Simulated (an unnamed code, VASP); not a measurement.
# SnO (Romarchite): VASP beside the unnamed code, part 2 of 2

Aim: how closely do two programs agree when they are given the same cell, functional and k mesh? The cell is taken from a series of runs on this material, whose earlier steps may have relaxed, scaled, displaced or heated it; both programs get it as it stands.

VASP 6.6.1 and the unnamed code.

So far: The starting structure; VASP: zone-centre phonons, PBE with D3(BJ).

### 3. The unnamed code: zone-centre phonons, PBE with D3(BJ)

Level of this step: the unnamed code beside VASP: Kohn-Sham DFT, plane waves, PBE with D3(BJ) (unnamed code).

The unnamed code runs on its PAW soft_1 files.

The same cell, functional, mesh and smearing now go to the unnamed code, which takes its cutoff from its data sets.

Input file input.yaml:

```yaml
crystal:
  lattice:
    - [3.8458472194, 0.0, 0.0]
    - [0.0, 3.8458472194, 0.0]
    - [0.0, 0.0, 4.8320405061]
  atoms:
    - { symbol: O, position: [0.0, 0.0, 0.0] }
    - { symbol: O, position: [0.5, 0.5, 0.0] }
    - { symbol: Sn, position: [0.5, 0.0, 0.2396801577] }
    - { symbol: Sn, position: [0.0, 0.5, 0.7603198423] }
kpoints:
  mp_grid: { grid: [12, 12, 10] }
hamiltonian:
  xc: pbe
  dispersion: d3bj
  pseudopotentials: { kind: paw, paw: { folder: soft_1 } }
scf:
  occupations: { method: methfessel_paxton, width: 0.2 }
output:
  eigenvalues: true
phonons:
  method: dfpt
```

The run is started by

```sh
dft run input.yaml --threads 8 --pin off --max-ram 16384MiB --backend cpu --events-out ev --progress --plain --runs-dir out
```

Numbers of over 12 decimals in the logs are rounded to 6 here.

What it wrote:

```text
zone centre: on kpoints.mp_grid the ground state, and the responses unless they are solved on pairs of k-points, stand on 294 of the mesh's 1440 k-points, reduced under 4 symmetry operations, with k and −k counted as one. Each operation leaves every solved displacement unchanged or reverses it
Engine: dft, aarch64-unknown-linux-gnu
Pseudopotentials: kind: paw
Pseudopotential: O, paw, valence charge 6, recommended cutoff 420 eV (normal), soft_1/O.paw
Pseudopotential: Sn, paw, valence charge 14, recommended cutoff 420 eV (normal), soft_1/Sn.paw
Functional definition: PBE
  parameter kappa = 0.804
  parameter beta = 0.066725
  exchange = pbe_x(kappa = kappa, mu = beta*pi^2/3)
  correlation = pbe_c(beta = beta)
Crystal: 4 atoms, lattice volume = 71.468 Å³
Basis set: ecut = 420 eV, 1409 PW (Γ), exchange–correlation on 60×60×72 points (8 copies of the dense FFT grid, shifted against one another)
Bands: 24, of which v1, the nominal top of the filled ones, is band 20 counted from 1 (19 counted from 0)
Symmetry: 16 space group operations
k-points: 294 of 1440 (irreducible under 4 space group operations, time reversal used)
Non-local potential: O, projectors of the file, l = 0: 2, l = 1: 2, l = 2: 1
Non-local potential: Sn, projectors of the file, l = 0: 2, l = 1: 2, l = 2: 2, l = 3: 1
PAW form: soft (Blöchl's): semilocal exchange-correlation on the pseudo side does not see the compensation charge
PAW one-centre angular grid: O, 110 points (default); XC on 64 Gauss nodes
PAW one-centre angular grid: Sn, 590 points (default); XC on 64 Gauss nodes
Initial density: superposition of atomic densities (chi_scale 0.1, normalization cell, long waves kept (reshape's long-wave potential 0.16 eV rms))
Initial wavefunctions: pseudopotential atomic-orbital guess
Functional: x = pbe(κ = 0.804, μ = 0.219515), c = pbe(β = 0.066725)
SCF iter   1: F=—  HF=-13184.983329 eV  |F-HF|=—  |Δ(HF+E_count)|=         —  Δρ=4.75e-2  dr2=2.09e0  ethr=3.10e-3  ⟨swp⟩=5.4  Hψ=31671  notcnv=0
preconditioner: auto → Kerker (q_TF=auto, 2.477 Å⁻¹)  [metal: Δε(μ)=0.030 eV  Ē_g=18.315 eV  σ=0.200 eV  W_gap=0.12  n_scr=18 (ndim 8)  ℏωp=27.8 eV  f_vac=0.000  D(μ)=0.15/eV (n_scr^D=0)]
SCF iter   2: F=—  HF=-13184.641801 eV  |F-HF|=—  |Δ(HF+E_count)|=   3.42e-1  S|Δr|=    0.00e0  Δρ=2.54e-2  dr2=7.44e-1  ethr=3.10e-3  ⟨swp⟩=3.0  Hψ=16446  notcnv=0
SCF iter   3: F=—  HF=-13184.508508 eV  |F-HF|=—  |Δ(HF+E_count)|=   1.33e-1  S|Δr|=    0.00e0  Δρ=1.59e-2  dr2=2.22e-1  ethr=1.86e-3  ⟨swp⟩=2.6  Hψ=13435  notcnv=0
SCF iter   4: F=—  HF=-13184.476731 eV  |F-HF|=—  |Δ(HF+E_count)|=   3.18e-2  S|Δr|=    0.00e0  Δρ=4.93e-3  dr2=2.60e-2  ethr=5.56e-4  ⟨swp⟩=2.1  Hψ=10315  notcnv=0
SCF iter   5: F=—  HF=-13184.476454 eV  |F-HF|=—  |Δ(HF+E_count)|=   2.76e-4  S|Δr|=    0.00e0  Δρ=1.55e-3  dr2=3.32e-3  ethr=6.51e-5  ⟨swp⟩=2.6  Hψ=12880  notcnv=0
SCF iter   6: F=—  HF=-13184.477365 eV  |F-HF|=—  |Δ(HF+E_count)|=   9.11e-4  S|Δr|=    0.00e0  Δρ=6.68e-4  dr2=5.28e-4  ethr=8.31e-6  ⟨swp⟩=3.0  Hψ=12958  notcnv=0
SCF iter   7: F=—  HF=-13184.477572 eV  |F-HF|=—  |Δ(HF+E_count)|=   2.07e-4  S|Δr|=    0.00e0  Δρ=2.20e-4  dr2=5.01e-5  ethr=1.32e-6  ⟨swp⟩=2.9  Hψ=13307  notcnv=0
SCF iter   8: F=—  HF=-13184.477597 eV  |F-HF|=—  |Δ(HF+E_count)|=   2.52e-5  S|Δr|=    0.00e0  Δρ=8.16e-5  dr2=4.40e-6  ethr=1.25e-7  ⟨swp⟩=2.9  Hψ=12701  notcnv=0
SCF iter   9: F=—  HF=-13184.477598 eV  |F-HF|=—  |Δ(HF+E_count)|=   1.04e-6  S|Δr|=    0.00e0  Δρ=3.01e-5  dr2=5.95e-7  ethr=1.10e-8  ⟨swp⟩=2.1  Hψ=12686  notcnv=0
SCF iter  10: F=—  HF=-13184.477600 eV  |F-HF|=—  |Δ(HF+E_count)|=   1.63e-6  S|Δr|=    0.00e0  Δρ=5.98e-6  dr2=2.31e-8  ethr=1.49e-9  ⟨swp⟩=2.0  Hψ=12648  notcnv=0
SCF iter  11: F=—  HF=-13184.477600 eV  |F-HF|=—  |Δ(HF+E_count)|=   2.83e-8  S|Δr|=    0.00e0  Δρ=1.35e-6  dr2=1.01e-9  ethr=5.78e-11  ⟨swp⟩=2.0  Hψ=9495  notcnv=0
SCF iter  12: F=—  HF=-13184.477600 eV  |F-HF|=—  |Δ(HF+E_count)|=   2.60e-9  S|Δr|=    0.00e0  Δρ=5.89e-7  dr2=2.52e-10  ethr=2.52e-12  ⟨swp⟩=2.2  Hψ=13119  notcnv=0
SCF iter  13: F=—  HF=-13184.477600 eV  |F-HF|=—  |Δ(HF+E_count)|=  1.24e-10  S|Δr|=    0.00e0  Δρ=1.53e-7  dr2=1.76e-11  ethr=1.00e-12  ⟨swp⟩=2.1  Hψ=9741  notcnv=0
SCF iter  14: F=-13184.477600 eV  HF=-13184.477600 eV  |F-HF|=3.64e-12  |Δ(HF+E_count)|=  1.46e-11  S|Δr|=    0.00e0  Δρ=3.62e-8  dr2=1.47e-12  ethr=1.00e-12  ⟨swp⟩=6.4  Hψ=31779  notcnv=0
SCF 1 converged in 14 iterations: F = -13184.477600 eV  dr2 = 1.47e-12
  greatest PAW one-centre occupation: 0.993 electrons in one spin orbital (limit 2), on the Sn atom at site 3 (counted from 0), in its partial waves of l = 2
DFPT response loops at Γ: preconditioner auto → Kerker (q_TF=auto, 2.477 Å⁻¹) (partly filled bands, converged f_vac=0.018); β = 1.00, the filter's whole step (`scf.mixing.beta` (0.50) is not read by the response loops under this deck's `scf.mixing.preconditioner`; to damp them name `kerker` or `kerker_dos`, under which they read `scf.mixing.beta`, and type it under 1.00, their step now; both keys bind the ground state too); Broyden in place of MSR1
SCF converged after 14 iterations
Stability not checked: this state was not tested for a lower state beside it, because cold or Methfessel-Paxton smearing, or corrected tetrahedra, fill the levels in a way that the test cannot read (fill_not_monotonic; see scf.lower_state_search)
Free energy (F): -13184.477600 eV
Harris-Foulkes:  -13184.477600 eV  (|F-HF|=3.64e-12)
Internal energy: -13184.478467 eV  (E = F + TS)
E sigma→0 (E₀):  -13184.477817 eV
Entropy (-TS):   0.000868 eV (0.217 meV/atom)
Fermi energy:    9.735385 eV
Step filling:    the computed levels leave a gap of 0.1151 eV = 0.6 smearing widths at the electron count; against every level under it full and every level over it empty, smearing changes F+E_penalty+E_count by +0.411 meV and its σ→0 estimate by +0.194 meV
--- Per-component energies (eV) ---
  E_band       = -192.186745
  E_kinetic    = 671.502427
  E_local      = -2991.781105  (includes V_loc(G=0)·N_el)
  E_nonlocal   = 394.982286
  E_hartree    = 1403.970020
  E_xc         = -394.543877
  E_vxc        = -342.558677  (∫ρ·V_xc dr)
  E_paw        = -9063.566573  (= ΣΔE_a)
  E_vpaw       = -732.273851  (= ΣTr[D̂ρ^β])
  E_aug_tail   = 0.002091  (compensation charges beyond the density's cutoff)
  E_ewald      = -3204.122983
  E_disp       = -0.920754  (pairwise vdW)
  E_smearing   = 0.000868  (= −TS)
  E_closure    = 0.000000  (closes the sum)
  Σ components = -13184.477600   (vs F -13184.477600, Δ=0.00e0)
--- Band table (eV; the first three rows and the last of 294) ---
  k-point 0: bands = [... 16 lower, 6.3601, 6.6462, 6.6462, 9.6503, 11.7701, 14.1877, 14.2619, 14.2619]
  k-point 1: bands = [... 16 lower, 6.3529, 6.6448, 6.6448, 9.5737, 11.6461, 13.9288, 13.9288, 14.2107]
  k-point 2: bands = [... 16 lower, 6.3344, 6.6408, 6.6408, 9.2963, 11.4358, 13.4059, 13.4059, 14.0881]
  k-point 293: bands = [... 16 lower, 6.9974, 6.9974, 7.2919, 7.2919, 12.0408, 12.0408, 13.7500, 13.7500]
--- Phonons (Γ-DFPT): 4 representative perturbations + reference, on 294 of 1440 k-points (Σ response iterations 14) ---
  k mesh reduced under 4 symmetry operations, with k and −k counted as one. Each operation leaves every solved displacement unchanged or reverses it
  ASR residual: 1.998e-5 → 0.000e0 eV/Å²; symmetrization residual: 2.344e-6 eV/Å²
  pairwise dispersion correction: d3bj (s6 = 1.0, s8 = 0.7875, a1 = 0.4289, a2_bohr = 4.4407), with the weights of each atom's references fixed at the reference crystal's, and the forces and stress that the weights' published response gives there kept as a pressure on the atom's counted neighbours (hamiltonian.dispersion)
  ASR residual per site (eV/Å²): 7.25e-6 7.25e-6 2.00e-5 2.00e-5
  Γ frequencies (cm⁻¹): 0.00 0.00 0.00 108.70 108.70 203.92 250.76 250.76 335.56 361.71 444.32 444.32
  non-analytic LO–TO correction: not included (Born effective charges unavailable; polar crystals: no LO–TO splitting at Γ)
```

The job ended after 38 s (8 threads of Arm Neoverse V1, shared host; peak memory 1.7 GiB).

Reading the cycles: dr2 is the Hartree energy of the density residual (eV), the measure of convergence; HF is the Harris–Foulkes estimate of the energy, which meets the free energy F at convergence.

### 4. Side by side

Known differences besides the potentials themselves: the cutoff is 420 eV in the unnamed code and 600 eV in VASP; the unnamed code takes the dispersion share of the force constants at frozen C6 weights, VASP differentiates the full forces; VASP uses finite displacements, the unnamed code perturbation theory. Total energies have different zeros and are not compared.

Compared:

```
                  quantity  unnamed  VASP  difference
optical mode 1 to 2 (cm⁻¹)   108.7  110.2     -1.37 %
     optical mode 3 (cm⁻¹)   203.9  205.1     -0.60 %
optical mode 4 to 5 (cm⁻¹)   250.8  255.6     -1.90 %
     optical mode 6 (cm⁻¹)   335.6  338.5     -0.86 %
     optical mode 7 (cm⁻¹)   361.7  363.3     -0.44 %
optical mode 8 to 9 (cm⁻¹)   444.3  446.1     -0.40 %
```

Modes are paired by rising frequency, not by their patterns, so a pair may set unlike modes beside each other; they are those without the splitting of longitudinal modes.

### 5. Outcome

| Item | Value |
| --- | --- |
| r.m.s. difference of the optical zone-centre modes, each program's sorted by frequency (zone-centre phonons, PBE with D3(BJ)) | 2.8 cm⁻¹ |
| difference in optical mode 4 to 5 (zone-centre phonons, PBE with D3(BJ)) | -1.9 % |

The r.m.s. difference of the optical zone-centre modes, each program's sorted by frequency is 2.8 cm⁻¹ (zone-centre phonons, PBE with D3(BJ)). Among the rows given in per cent, the largest difference of the zone-centre phonons, PBE with D3(BJ) pair is in optical mode 4 to 5, -1.9 %. Such differences can come from data sets, numerical settings and the points named under the comparisons, not from the functional's error against experiment.

[Lines on the potential files, build, host, timing and source positions are cut from VASP's logs without a mark.]

[Logs are printed without paths, hosts, clocks, repeated set-up lines and the standing remarks that a program may print on its own settings, such as how far it seeks lower states.]

[Hosts, paths, dates, database ids (printed as entryN), source tags and the programs' standing remarks are cut or masked in the printed files.]

[VASP runs that did not converge can be left out without a line of their own.]
